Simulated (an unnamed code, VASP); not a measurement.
# AlAs in two plane-wave programs, part 2 of 2

One calculation is typed for both programs; each brings its own data sets. How far apart do they land? The structure shown comes from an earlier run, which isn't shown and may have moved the atoms alone.

VASP 6.6.1 and the unnamed code.

So far: Starting point; the unnamed code: elastic constants, LDA.

### Step 3. VASP: elastic constants, LDA

Level of this step: LDA; plane waves and PAW (Al, As) (VASP).

The same cell, functional (in two slightly different forms) and mesh now go to VASP, with its own data sets.

Lines of VASP's logs that name or quote its potential files are left out.

Contents of INCAR:

```
SYSTEM = AlAs
PREC = Accurate
ENCUT = 500
EDIFF = 1E-08
NELM = 120
ISMEAR = 0
SIGMA = 0.01
LREAL = .FALSE.
ALGO = Normal
GGA = PW92
NBANDS = 10
LORBIT = 11
LWAVE = .FALSE.
LCHARG = .FALSE.
ISIF = 3
IBRION = 6
NFREE = 2
POTIM = 0.015
NSW = 1
LASPH = .TRUE.
GGA_COMPAT = .FALSE.
EFERMI = MIDGAP
KPAR = 2
```

Contents of POSCAR:

```
AlAs
1.0
    0.0000000000      2.8135552145      2.8135552145
    2.8135552145      0.0000000000      2.8135552145
    2.8135552145      2.8135552145      0.0000000000
Al As
1 1
Direct
    0.0000000000      0.0000000000      0.0000000000
    0.2500000000      0.2500000000      0.2500000000
```

Contents of KPOINTS:

```
Automatic mesh
0
Gamma
8 8 8
0 0 0
```

PAW data sets: Al and As (LDA family, release 64).

Launch:

```console
> mpirun -np 2 vasp_std
```

Numbers of over 12 decimals in the logs are rounded to 6 here.

The program printed:

```text
[banner, memory and clock lines left out]
running    2 mpi-ranks, on    1 nodes
 distrk:  each k-point on    1 cores,    2 groups
 distr:  one band on    1 cores,    1 groups

 POSCAR found type information on POSCAR AlAs
 POSCAR found :  2 types and       2 ions
|                                                                             |
|               ----> ADVICE to this user running VASP <----                  |
|                                                                             |
|     You enforced a specific xc type in the INCAR file but a different       |
|     [... a line on the potential file left out ...]
|     I HOPE YOU KNOW WHAT YOU ARE DOING!                                     |
|                                                                             |

 LDA part: xc-table for (Slater(with rela. corr.)+PW92), standard interpolation
 POSCAR, INCAR and KPOINTS ok, starting setup
 FFT: planning ... GRIDC
 FFT: planning ... GRID_SOFT
 FFT: planning ... GRID
 WAVECAR not read
 entering main loop
       N       E                     dE             d eps       ncg     rms          rms(c)
DAV:   1     0.119256788596E+02    0.11926E+02   -0.29187E+03   580   0.575E+02
DAV:   2    -0.990365614355E+01   -0.21829E+02   -0.21062E+02   726   0.896E+01
DAV:   3    -0.108268882367E+02   -0.92323E+00   -0.92051E+00   776   0.185E+01
DAV:   4    -0.108326920423E+02   -0.58038E-02   -0.58034E-02   672   0.159E+00
DAV:   5    -0.108327426472E+02   -0.50605E-04   -0.50605E-04   684   0.157E-01    0.342E+00
DAV:   6    -0.105706281954E+02    0.26211E+00   -0.42986E-01   628   0.255E+00    0.193E+00
DAV:   7    -0.105119713916E+02    0.58657E-01   -0.19641E-01   694   0.182E+00    0.670E-01
DAV:   8    -0.105084195809E+02    0.35518E-02   -0.13700E-02   632   0.578E-01    0.914E-02
DAV:   9    -0.105083823574E+02    0.37223E-04   -0.73519E-04   650   0.149E-01    0.416E-02
DAV:  10    -0.105083937817E+02   -0.11424E-04   -0.35002E-05   654   0.324E-02    0.112E-02
DAV:  11    -0.105083950924E+02   -0.13107E-05   -0.26359E-06   696   0.950E-03    0.629E-03
DAV:  12    -0.105083947446E+02    0.34780E-06   -0.15640E-06   636   0.509E-03    0.129E-03
DAV:  13    -0.105083947474E+02   -0.27664E-08   -0.43769E-08   672   0.140E-03
   1 F= -.10508395E+02 E0= -.10508395E+02  d E =0.000000E+00
[... from here on, the cycles between the ionic steps are left out ...]
   2 F= -.10506505E+02 E0= -.10506505E+02  d E =0.000000E+00
   3 F= -.10503134E+02 E0= -.10503134E+02  d E =0.000000E+00
   8 F= -.10505894E+02 E0= -.10505894E+02  d E =0.000000E+00
   9 F= -.10505894E+02 E0= -.10505894E+02  d E =0.000000E+00
  10 F= -.10505894E+02 E0= -.10505894E+02  d E =0.000000E+00
  11 F= -.10505894E+02 E0= -.10505894E+02  d E =0.000000E+00
  12 F= -.10505894E+02 E0= -.10505894E+02  d E =0.000000E+00
  13 F= -.10505894E+02 E0= -.10505894E+02  d E =0.000000E+00
  14 F= -.10507325E+02 E0= -.10507325E+02  d E =0.000000E+00
  15 F= -.10507325E+02 E0= -.10507325E+02  d E =0.000000E+00
  16 F= -.10507324E+02 E0= -.10507324E+02  d E =0.000000E+00
 Finite differences progress:
  Degree of freedom:   8/  8
  Displacement:        1/  2
  Total:              15/ 16
 bond charge predicted
       N       E                     dE             d eps       ncg     rms          rms(c)
DAV:   1    -0.105068898117E+02    0.43428E-03   -0.32580E-01  1938   0.287E+00    0.151E-01
DAV:   2    -0.105074684483E+02   -0.57864E-03   -0.93323E-03  2134   0.592E-01    0.716E-02
DAV:   3    -0.105073269084E+02    0.14154E-03   -0.30470E-04  2202   0.988E-02    0.181E-02
DAV:   4    -0.105073251297E+02    0.17786E-05   -0.29786E-05  2146   0.335E-02    0.584E-03
DAV:   5    -0.105073240685E+02    0.10612E-05   -0.35328E-06  2108   0.106E-02    0.851E-04
DAV:   6    -0.105073241031E+02   -0.34532E-07   -0.36117E-07  2184   0.353E-03    0.535E-04
DAV:   7    -0.105073241021E+02    0.92984E-09   -0.49676E-09  1250   0.448E-04
  17 F= -.10507324E+02 E0= -.10507324E+02  d E =0.000000E+00
 Finite differences progress:
  Degree of freedom:   8/  8
  Displacement:        2/  2
  Total:              16/ 16
```

Hardware: 2 MPI ranks of Intel Xeon Platinum 8581C at 2.30GHz (Emerald Rapids), shared host.

From OUTCAR (step 3):

```text
ion  position               nearest neighbor table
   1  0.000  0.000  0.000-   2 2.44   2 2.44   2 2.44   2 2.44
   2  0.250  0.250  0.250-   1 2.44   1 2.44   1 2.44   1 2.44

  LATTYP: Found a face centered cubic cell.
 ALAT       =     5.6271104290

 Subroutine GETGRP returns: Found 24 space group operations
 (whereof 24 operations were pure point group operations)

The static configuration has the point symmetry T_d .

 Found     29 irreducible k-points:

   k-points           NKPTS =     29   k-points in BZ     NKDIM =     29   number of bands    NBANDS=     10

   dimension x,y,z NGX =    30 NGY =   30 NGZ =   30
   dimension x,y,z NGXF=    60 NGYF=   60 NGZF=   60

   ENCUT  =  500.0 eV  36.75 Ry    6.06 a.u.   7.25  7.25  7.25*2*pi/ulx,y,z

   NELECT =       8.0000    total number of electrons

 k-points in reciprocal lattice and weights: Automatic mesh
   0.00000000  0.00000000  0.00000000       0.002
   0.12500000  0.00000000  0.00000000       0.016
   0.25000000  0.00000000  0.00000000       0.016
   0.37500000  0.00000000  0.00000000       0.016
   0.50000000  0.00000000  0.00000000       0.008
   0.12500000  0.12500000  0.00000000       0.012
   0.25000000  0.12500000  0.00000000       0.047
   0.37500000  0.12500000  0.00000000       0.047
   0.50000000  0.12500000  0.00000000       0.047
[...]
-0.37500000  0.50000000  0.12500000       0.023
  -0.25000000  0.50000000  0.25000000       0.012

 average (electrostatic) potential at core
       1 -74.2104       2 -52.8482

 E-fermi :   4.6181

 k-point     1 :       0.0000    0.0000    0.0000
  band No.  band energies     occupation
      1      -8.0530      2.00000
      2       3.9005      2.00000
      3       3.9429      2.00000
      4       3.9840      2.00000
      5       5.9670      0.00000
      6       8.2020      0.00000
      7       8.2208      0.00000
      8       8.2411      0.00000
      9      12.6711      0.00000
    ...

 k-point     2 :       0.1250    0.0000    0.0000
  band No.  band energies     occupation
      1      -7.8966      2.00000
      2       2.4645      2.00000
      3       3.7636      2.00000
      4       3.8177      2.00000
      5       6.7233      0.00000
      6       8.4881      0.00000
      7       8.5196      0.00000
      8       8.6266      0.00000
      9      12.3648      0.00000
    ...

 k-point     3 :       0.2500    0.0000    0.0000
  band No.  band energies     occupation
      1      -7.4616      2.00000
      2       0.4755      2.00000
      3       3.4383      2.00000
      4       3.4918      2.00000
      5       6.5295      0.00000
      6       8.8239      0.00000
      7       8.8815      0.00000
      8      10.3711      0.00000
      9      12.2320      0.00000
    ...

  Total        0.1105412      0.1133908      0.1133908      0.0000000      0.1243627      0.0000000
  in kB        3.9759291      4.0784225      4.0784225      0.0000000      4.4730556      0.0000000
  external PRESSURE =       4.0442581 kB  Pullay stress =       0.0000000 kB

  energy-cutoff  :      500.00
  volume of cell :       44.54
      direct lattice vectors                 reciprocal lattice vectors
     0.000000000  2.813555215  2.813555215    -0.177711103  0.177711103  0.177711103
     2.813555215  0.000000000  2.813555215     0.177711103 -0.177711103  0.177711103
     2.813555215  2.813555215  0.000000000     0.177711103  0.177711103 -0.177711103

 POSITION                                       TOTAL-FORCE (eV/Angst)
 -----------------------------------------------------------------------------------
      0.00000      0.00000      0.00000        -0.142700      0.000000      0.000000
      1.39178      1.40678      1.40678         0.142700      0.000000      0.000000
 -----------------------------------------------------------------------------------
    total drift:                                0.000040      0.000000      0.000000

  FREE ENERGIE OF THE ION-ELECTRON SYSTEM (eV)
  ---------------------------------------------------
  free  energy   TOTEN  =       -10.5073241021 eV

  energy  without entropy=      -10.5073241021  energy(sigma->0) =      -10.50732410

  SYMMETRIZED ELASTIC MODULI (kBar)
 Direction    XX          YY          ZZ          XY          YZ          ZX
 --------------------------------------------------------------------------------
 XX        1138.4659    586.3759    586.3759     -0.0000      0.0000     -0.0000
 YY         586.3759   1138.4659    586.3759      0.0000      0.0000     -0.0000
 ZZ         586.3759    586.3759   1138.4659      0.0000      0.0000     -0.0000
 XY          -0.0000      0.0000      0.0000    799.7681      0.0000      0.0000
 YZ           0.0000      0.0000      0.0000      0.0000    799.7681      0.0000
 ZX          -0.0000     -0.0000     -0.0000      0.0000      0.0000    799.7681
 --------------------------------------------------------------------------------

 Eigenvectors and eigenvalues of the dynamical matrix
 ----------------------------------------------------

   1 f  =   10.825031 THz    68.015674 2PiTHz  361.084156 cm-1    44.768709 meV
             X         Y         Z           dx          dy          dz
      0.000000  0.000000  0.000000    -0.606285   -0.606285   -0.000000
      1.406778  1.406778  1.406778     0.363893    0.363893    0.000000

   2 f  =   10.825031 THz    68.015674 2PiTHz  361.084156 cm-1    44.768709 meV
             X         Y         Z           dx          dy          dz
      0.000000  0.000000  0.000000    -0.606285    0.606285    0.000000
      1.406778  1.406778  1.406778     0.363893   -0.363893    0.000000

   3 f  =   10.825031 THz    68.015674 2PiTHz  361.084156 cm-1    44.768709 meV
             X         Y         Z           dx          dy          dz
      0.000000  0.000000  0.000000     0.000000    0.000000   -0.857417
      1.406778  1.406778  1.406778     0.000000    0.000000    0.514623

   4 f/i=    0.000797 THz     0.005007 2PiTHz    0.026583 cm-1     0.003296 meV
             X         Y         Z           dx          dy          dz
      0.000000  0.000000  0.000000    -0.083021    0.068480    0.503244
      1.406778  1.406778  1.406778    -0.138322    0.114094    0.838459

   5 f/i=    0.000797 THz     0.005007 2PiTHz    0.026583 cm-1     0.003296 meV
             X         Y         Z           dx          dy          dz
      0.000000  0.000000  0.000000     0.117360    0.498709   -0.048501
      1.406778  1.406778  1.406778     0.195535    0.830903   -0.080808

   6 f/i=    0.000797 THz     0.005007 2PiTHz    0.026583 cm-1     0.003296 meV
             X         Y         Z           dx          dy          dz
      0.000000  0.000000  0.000000     0.494136   -0.106941    0.096071
      1.406778  1.406778  1.406778     0.823284   -0.178175    0.160064

 ELASTIC MODULI CONTR FROM IONIC RELAXATION (kBar)
 Direction    XX          YY          ZZ          XY          YZ          ZX
 --------------------------------------------------------------------------------
 XX          -0.0000     -0.0000     -0.0000     -0.0000      0.0000      0.0000
 YY          -0.0000     -0.0000     -0.0000     -0.0000     -0.0000      0.0000
 ZZ          -0.0000     -0.0000     -0.0000      0.0000     -0.0000      0.0000
 XY          -0.0000     -0.0000      0.0000   -259.7201      0.0000      0.0000
 YZ           0.0000     -0.0000     -0.0000      0.0000   -259.7201      0.0000
 ZX           0.0000      0.0000      0.0000      0.0000      0.0000   -259.7201
 --------------------------------------------------------------------------------

 TOTAL ELASTIC MODULI (kBar)
 Direction    XX          YY          ZZ          XY          YZ          ZX
 --------------------------------------------------------------------------------
 XX        1138.4659    586.3759    586.3759     -0.0000      0.0000     -0.0000
 YY         586.3759   1138.4659    586.3759      0.0000      0.0000     -0.0000
 ZZ         586.3759    586.3759   1138.4659      0.0000      0.0000     -0.0000
 XY          -0.0000      0.0000      0.0000    540.0481      0.0000      0.0000
 YZ           0.0000      0.0000      0.0000      0.0000    540.0481      0.0000
 ZX          -0.0000     -0.0000     -0.0000      0.0000      0.0000    540.0481
 --------------------------------------------------------------------------------

 total charge
# of ion       s       p       d       tot
------------------------------------------
    1        0.412   0.381   0.000   0.794
    2        1.202   1.704   0.025   2.931
--------------------------------------------------
tot          1.614   2.085   0.025   3.725

[... 3 further parts left out ...]
```

CONTCAR:

```
AlAs
   1.00000000000000
     0.0000000000000000    2.8135552145000000    2.8135552145000000
     2.8135552145000000    0.0000000000000000    2.8135552145000000
     2.8135552145000000    2.8135552145000000    0.0000000000000000
  Al              As
     1     1
Direct
     0.0000000000000000    0.0000000000000000    0.0000000000000000
     0.2526656665422267    0.2473343334577733    0.2473343334577733
```

The last energy, forces, stress and levels in OUTCAR belong to the last displaced cell, not to the cell of POSCAR.

Levels, forces or a CONTCAR printed for this step are those of its last displaced cell, not of the structure at rest.

### Step 4. Side by side

Known differences besides the potentials themselves: fixed occupations in the unnamed code, narrow Gaussian smearing in VASP; the data sets hold 18 valence electrons in the unnamed code (on its default PAW (the set named soft_2) files) and 8 in VASP; the cutoff is 420 eV in the unnamed code and 500 eV in VASP; VASP's log shows a relativistic correction to its local exchange, the unnamed code's none; VASP takes each elastic constant from one size of strain, the unnamed code from those that its log lists. Total energies have different zeros and are not compared.

The two programs side by side:

```
 quantity  unnamed  VASP  difference
C11 (GPa)   113.0  113.8     -0.78 %
C22 (GPa)   113.0  113.8     -0.78 %
C33 (GPa)   113.0  113.8     -0.78 %
C12 (GPa)    57.4   58.6     -2.14 %
C13 (GPa)    57.4   58.6     -2.14 %
C23 (GPa)    57.4   58.6     -2.14 %
C44 (GPa)    53.9   54.0     -0.18 %
C55 (GPa)    53.9   54.0     -0.18 %
C66 (GPa)    53.9   54.0     -0.18 %
```

### Step 5. Summary of results

| Item | Value |
| --- | --- |
| difference in C12 (elastic constants, LDA) | -2.1 % |

In words: The difference in C12 is -2.1 % (elastic constants, LDA), within the 5 % picked in this series as the mark of a large difference. The data sets hold unlike numbers of valence electrons (18 in the unnamed code and 8 in VASP), so part of the differences may come from the potentials. Such differences can come from data sets, numerical settings and the points named under the comparisons, not from the functional's error against experiment.

[Lines on the potential files, build, host, timing and source positions are cut from VASP's logs without a mark.]

[Logs are printed without paths, hosts, clocks, repeated set-up lines and the standing remarks that a program may print on its own settings, such as how far it seeks lower states.]

[Hosts, paths, dates, database ids (printed as entryN), source tags and the programs' standing remarks are cut or masked in the printed files.]

[VASP runs that did not converge can be left out without a line of their own.]
